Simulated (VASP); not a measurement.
# Si15C15Cl (a cell with a defect) in VASP: settings compared

Aim: see how the results for Si15C15Cl (a cell with a defect) move with the level of theory and the settings. Levels: r2SCAN, PBE. Tasks: single point.

All numbers are computed with VASP 6.6.1; they aren't measurements. Logs are shortened: lines on timing, memory, paths and dates and some standing lists are left out, and cuts for length are marked.

### Step 1. The cell of the first run

The cell holds a defect, 31 atoms: a = 7.586 Å, b = 7.586 Å, c = 7.586 Å, α = 109.47°, β = 109.47°, γ = 109.47°.

### Step 2. Single point, r2SCAN

Contents of POSCAR:

```
Si15C15Cl
1.0
   -4.3797049987      4.3797049987     -4.3797049987
    4.3797049987      4.3797049987      4.3797049987
    4.3797049987     -4.3797049987     -4.3797049987
Si Cl C
15 1 15
Direct
    0.0022017417      0.0017374567      0.7135975589
    0.0075244233      0.2521703655      0.4990461566
    0.0074868072      0.4986286043      0.2525441063
    0.0022340871      0.7131932152      0.0020955354
    0.2526849325      0.0070348876      0.4990302480
    0.2526907467      0.4986844284      0.0074101112
    0.2462966362      0.7463396714      0.7466979743
    0.4991146396      0.0070196604      0.2525439152
    0.4991086908      0.2521660290      0.0073737130
    0.4907898061      0.4902994741      0.7445345601
    0.4908078332      0.7441849149      0.4906732651
    0.7136365360      0.0017769238      0.0021383915
    0.7468493644      0.2458336762      0.7466842066
    0.7447149520      0.4903643654      0.4907155203
    0.7468316557      0.7463127362      0.2462158760
    0.0407994956      0.0402616542      0.0406474101
   -0.0035204599      0.2507723522      0.7488130739
    0.0030077744      0.5011659777      0.5015492206
   -0.0035478431      0.7484368461      0.2511132097
    0.2512214895     -0.0040411055      0.7487887957
    0.2476747912      0.2471944242      0.5216142517
    0.2476421891      0.5213064250      0.2475574770
    0.2512686560      0.7484351060     -0.0036701583
    0.5016916908      0.0025108264      0.5015455439
    0.5218283534      0.2472129598      0.2475815683
    0.5016869983      0.5011914193      0.0028848709
    0.5000051252      0.7489691900      0.7493544701
    0.7489595846     -0.0040467572      0.2511389786
    0.7489590186      0.2507843461     -0.0036757237
    0.7494706937      0.4995298961      0.7493382348
    0.7494457869      0.7489532210      0.4998924825
```

Contents of INCAR.step1:

```
SYSTEM = Si15C15Cl
ALGO = Normal
EDIFF = 1E-5
ENCUT = 580
GGA = PE
GGA_COMPAT = .False.
ISMEAR = -1
LASPH = .True.
LCHARG = .False.
LREAL = Auto
LWAVE = .True.
NBANDS = 84
NELECT = 128.0
NELM = 120
PREC = Accurate
SIGMA = 0.01
```

Contents of INCAR.step2:

```
SYSTEM = Si15C15Cl
ALGO = Normal
EDIFF = 1E-6
ENCUT = 580
GGA_COMPAT = .False.
ISIF = 2
ISMEAR = -1
ISTART = 1
LASPH = .True.
LCHARG = .False.
LMIXTAU = .True.
LREAL = Auto
LWAVE = .False.
METAGGA = R2SCAN
NBANDS = 84
NELECT = 128.0
NELM = 120
PREC = Accurate
SIGMA = 0.01
```

Contents of KPOINTS:

```
Automatic mesh
0
Gamma
  1 1 1
  0.25 0.25 0.25
```

Potentials or basis: VASP PAW PBE potentials, release 64 (Si, Cl, C).

Run with:

```sh
> cat potpaw_PBE.64/Si/POTCAR potpaw_PBE.64/Cl/POTCAR potpaw_PBE.64/C/POTCAR > POTCAR
> cp INCAR.step1 INCAR
> mpirun -np 1 vasp_std > vasp.out
> cp INCAR.step2 INCAR
> mpirun -np 1 vasp_std > vasp.out
```

OUTCAR:

```text
SYSTEM = Si15C15Cl
   EDIFF = 1E-6
   ENCUT = 580
   ISIF = 2
   ISMEAR = -1
   ISTART = 1
   LASPH = .True.
   LREAL = Auto
   METAGGA = R2SCAN
   NELECT = 128.0
   NELM = 120
   PREC = Accurate

 ion  position               nearest neighbor table
   1  0.002  0.002  0.714-  17 1.84  20 1.84  31 1.84  16 2.30   2 2.88   5 2.88  15 2.90   9 3.10
                             6 3.10  13 3.11   7 3.11
   2  0.008  0.252  0.499-  21 1.79  18 1.89  17 1.93  28 1.93   1 2.88  10 2.99   5 3.04   3 3.05
                             7 3.06  12 3.10  14 3.10  15 3.13  13 3.15
   3  0.007  0.499  0.253-  22 1.79  18 1.89  19 1.93  29 1.93   4 2.88  11 2.99   6 3.04   2 3.05
                             7 3.06  12 3.10  14 3.10  13 3.13
   4  0.002  0.713  0.002-  19 1.84  23 1.84  30 1.84  16 2.30   6 2.88   3 2.88  13 2.90   8 3.10
                             5 3.10   7 3.11  15 3.11
   5  0.253  0.007  0.499-  21 1.79  24 1.89  20 1.93  19 1.93   1 2.88  10 2.99   2 3.04   8 3.05
                            13 3.06   4 3.10  11 3.10  15 3.13
   6  0.253  0.499  0.007-  22 1.79  26 1.89  23 1.93  17 1.93   4 2.88  11 2.99   3 3.04   9 3.05
                            15 3.06   1 3.10  10 3.10  13 3.13
   7  0.246  0.746  0.747-  18 1.86  23 1.88  20 1.88  27 1.91  12 2.90   3 3.06   2 3.06  10 3.10
                            11 3.10   4 3.11   1 3.11  14 3.11   9 3.13   8 3.13
   8  0.499  0.007  0.253-  25 1.79  24 1.89  28 1.93  23 1.93  12 2.88  14 2.99   9 3.04   5 3.05
                            13 3.06   4 3.10  11 3.10   7 3.13
   9  0.499  0.252  0.007-  25 1.79  26 1.89  29 1.93  20 1.93  12 2.88  14 2.99   8 3.04   6 3.05
                            15 3.06   1 3.10  10 3.10   7 3.13
  10  0.491  0.490  0.745-  21 1.80  26 1.91  27 1.93  30 1.93   5 2.99   2 2.99  13 3.10   7 3.10
                             9 3.10   6 3.10  15 3.11  14 3.14  11 3.14
  11  0.491  0.744  0.491-  22 1.80  24 1.91  31 1.93  27 1.93   6 2.99   3 2.99  15 3.10   7 3.10
                             8 3.10   5 3.10  13 3.11  14 3.14  10 3.14
  12  0.714  0.002  0.002-  28 1.84  29 1.84  27 1.84  16 2.30   9 2.88   8 2.88   7 2.90   3 3.10
                             2 3.10  13 3.11  15 3.11
  13  0.747  0.246  0.747-  24 1.86  17 1.88  29 1.88  30 1.91   4 2.90   8 3.06   5 3.06  14 3.10
                            10 3.10   1 3.11  12 3.11  11 3.11   6 3.13   3 3.13   2 3.15
  14  0.745  0.490  0.491-  25 1.80  18 1.91  31 1.93  30 1.93   9 2.99   8 2.99  15 3.10  13 3.10
                             3 3.10   2 3.10   7 3.11  11 3.14  10 3.14
  15  0.747  0.746  0.246-  26 1.86  19 1.88  28 1.88  31 1.91   1 2.90   6 3.06   9 3.06  14 3.10
                            11 3.10   4 3.11  12 3.11  10 3.11   5 3.13   2 3.13
  16  0.041  0.040  0.041-   1 2.30   4 2.30  12 2.30
  17  0.996  0.251  0.749-   1 1.84  13 1.88   2 1.93   6 1.93
  18  0.003  0.501  0.502-   7 1.86   3 1.89   2 1.89  14 1.91
  19  0.996  0.748  0.251-   4 1.84  15 1.88   3 1.93   5 1.93
  20  0.251  0.996  0.749-   1 1.84   7 1.88   5 1.93   9 1.93
[... 195 lines left out ...]
   EFERMI =   0.00;   METHOD = LEGACY
   ISMEAR =    -1;   SIGMA  =   0.01  broadening in eV -4-tet -1-fermi 0-gaus
   EFERMI_NEDOS =   21; number of points for ismear=-14 and -15
   IALGO  =     38    algorithm
   IMIX   =      4    mixing-type and parameters
     AMIX     =   0.40;   BMIX     =  1.00
     AMIX_MAG =   1.60;   BMIX_MAG =  1.00
  volume/ion in A,a.u.               =      10.84        73.15
  Fermi-wavevector in a.u.,A,eV,Ry     =   1.186716  2.242567 19.161000  1.408294
  Thomas-Fermi vector in A             =   2.322882
   LORBIT       =      0    0 simple, 1 ext, 2 COOP (PROOUT), +10 PAW based schemes
   METAGGA = R2SCAN    functional components
   LHFCALC =     F    Hartree Fock is set to
   AEXX    =    0.0000 exact exchange contribution
   IVDW    =     0    specifies the selected vdW correction
   LEPSILON=     F    determine dielectric tensor
   LRPA    =     F    only Hartree local field effects (RPA)
 non-spin polarized calculation
  energy-cutoff  :      580.00
  volume of cell :      336.04
 maximum number of plane-waves:     10684
 NGX is ok and might be reduce to    60
   NGX = 29   NGY = 29   NGZ = 29

 number of electron     127.9999998 magnetization

 Free energy of the ion-electron system (eV)
  ---------------------------------------------------
  ext. energy  EPLUGINS =         0.00000000
  ---------------------------------------------------
  free energy    TOTEN  =      -279.14005583 eV

  energy without entropy =     -279.14005583  energy(sigma->0) =     -279.14005583

 E-fermi :   9.1715     XC(G=0): -11.7645

 val. band max:        8.8690727760   @ k =   0.2500   0.2500   0.2500
 cond. band min:      10.5921500027   @ k =   0.2500   0.2500   0.2500
 fundamental gap:      1.7230772266
 Fermi energy:         9.1714874071

 k-point     1 :       0.2500    0.2500    0.2500
  band No.  band energies     occupation
      1     -11.1019      2.00000
      2      -7.5312      2.00000
      3      -7.5308      2.00000
      4      -7.2951      2.00000
      5      -6.4381      2.00000
      6      -4.9915      2.00000
[... 68 lines left out ...]
     75      12.3086      0.00000
     76      12.4746      0.00000
 [bands above 76 left out]

------------------------ aborting loop because EDIFF is reached ----------------------------------------

  FORCE on cell =-STRESS in cart. coord.  units (eV):
  Direction    XX          YY          ZZ          XY          YZ          ZX
  --------------------------------------------------------------------------------------
  -------------------------------------------------------------------------------------
  Total       15.1043375     15.1165919     15.1192156     -4.1052723      4.1056935      4.1138762
  in kB       72.0141263     72.0725524     72.0850615    -19.5730266     19.5750344     19.6140481
  external PRESSURE =      72.0572467 kB  Pullay stress =       0.0000000 kB

 VOLUME and BASIS-vectors are now :
 -----------------------------------------------------------------------------
  energy-cutoff  :      580.00
  volume of cell :      336.04
      direct lattice vectors                 reciprocal lattice vectors
    -4.379704999  4.379704999 -4.379704999     0.000000000  0.114162940 -0.114162940
     4.379704999  4.379704999  4.379704999     0.114162940  0.114162940  0.000000000
     4.379704999 -4.379704999 -4.379704999     0.114162940  0.000000000 -0.114162940

 POSITION                                       TOTAL-FORCE (eV/Angst)
 -----------------------------------------------------------------------------------
      3.12331     -3.10809     -3.12738         0.030886     -0.014459     -0.035521
      3.25715     -1.04829     -1.11420        -0.030887      0.088518     -0.064452
      3.25712      1.11057      1.04499        -0.026708      0.071917     -0.083507
      3.12297      3.12418      3.10461         0.035991      0.033385      0.014396
      1.10973     -1.04811     -3.26148         0.067005      0.085486      0.032452
      1.10983      3.25835      1.04493         0.066945     -0.031632     -0.086667
[... 23 lines left out ...]
      2.18721      2.18837     -4.37655         0.024090      0.024088     -0.073152
      2.18722      4.37316     -2.19154         0.026472      0.077860     -0.023775
 -----------------------------------------------------------------------------------
    total drift:                               -0.015490     -0.015668      0.004522

  FREE ENERGIE OF THE ION-ELECTRON SYSTEM (eV)
  ---------------------------------------------------
  free  energy   TOTEN  =      -279.1400558344 eV

  energy  without entropy=     -279.1400558344  energy(sigma->0) =     -279.14005583
```

OSZICAR.step1:

```text
N       E                     dE             d eps       ncg     rms          rms(c)
DAV:   1     0.489878333780E+03    0.48988E+03   -0.63149E+04   168   0.151E+03
DAV:   2    -0.190899442586E+03   -0.68078E+03   -0.63327E+03   204   0.254E+02
DAV:   3    -0.243554267282E+03   -0.52655E+02   -0.51852E+02   200   0.658E+01
DAV:   4    -0.245005918852E+03   -0.14517E+01   -0.14433E+01   200   0.118E+01
DAV:   5    -0.245058737333E+03   -0.52818E-01   -0.52790E-01   200   0.209E+00    0.361E+01
DAV:   6    -0.211419484361E+03    0.33639E+02   -0.10857E+02   192   0.284E+01    0.167E+01
DAV:   7    -0.211120896904E+03    0.29859E+00   -0.16939E+01   208   0.114E+01    0.903E+00
DAV:   8    -0.210921197277E+03    0.19970E+00   -0.12245E+00   192   0.312E+00    0.549E+00
DAV:   9    -0.210887556290E+03    0.33641E-01   -0.32499E-01   192   0.194E+00    0.882E-01
DAV:  10    -0.210885258896E+03    0.22974E-02   -0.22509E-02   184   0.498E-01    0.499E-01
DAV:  11    -0.210885672069E+03   -0.41317E-03   -0.65602E-03   184   0.228E-01    0.206E-01
DAV:  12    -0.210886026340E+03   -0.35427E-03   -0.74493E-04   208   0.837E-02    0.127E-01
DAV:  13    -0.210886119711E+03   -0.93371E-04   -0.24698E-04   216   0.589E-02    0.332E-02
DAV:  14    -0.210886122756E+03   -0.30456E-05   -0.50960E-05   176   0.220E-02
   1 F= -.21088612E+03 E0= -.21088612E+03  d E =-.102659E-13
```

Wall time 5 min (1 thread of Intel Xeon (Emerald Rapids), shared host); peak memory 0.54 GiB.

What came out:

- Free energy: -279.1401 eV
- Largest force: 0.286 eV/Å

Forces in eV/Å, atoms in the order of the input:
```
Si   0.031 -0.014 -0.036
Si  -0.031  0.089 -0.064
Si  -0.027  0.072 -0.084
Si   0.036  0.033  0.014
Si   0.067  0.085  0.032
Si   0.067 -0.032 -0.087
Si  -0.011 -0.038  0.037
Si   0.084  0.074  0.025
Si   0.088 -0.027 -0.071
Si  -0.054 -0.072  0.053
Si  -0.055 -0.062  0.072
Si  -0.023  0.033 -0.036
Si  -0.037 -0.040  0.008
Si  -0.078 -0.061  0.053
Si  -0.041 -0.002  0.042
Cl  -0.165 -0.165  0.167
C   -0.045 -0.053 -0.027
C    0.007  0.025 -0.024
C   -0.045  0.025  0.048
C    0.027 -0.052  0.046
C    0.085 -0.072 -0.090
C    0.081  0.090  0.068
C    0.029 -0.048  0.054
C    0.027  0.023 -0.004
C   -0.073  0.085 -0.083
C    0.024  0.002 -0.024
C    0.076  0.028 -0.021
C   -0.047  0.023  0.049
C   -0.050 -0.052 -0.023
C    0.024  0.024 -0.073
C    0.026  0.078 -0.024
```

Caveat: the k points lie up to 1.01 Å⁻¹ apart, too coarse for converged energies, forces and pressures; the cell carries a net charge on a neutralising background, which shifts energy and pressure; the cell is charged against a uniform background, so pressure and absolute levels hang on convention; the PAW data sets were made with another functional, which shifts forces and pressure a little.

(Continued in part 2 of 2.)
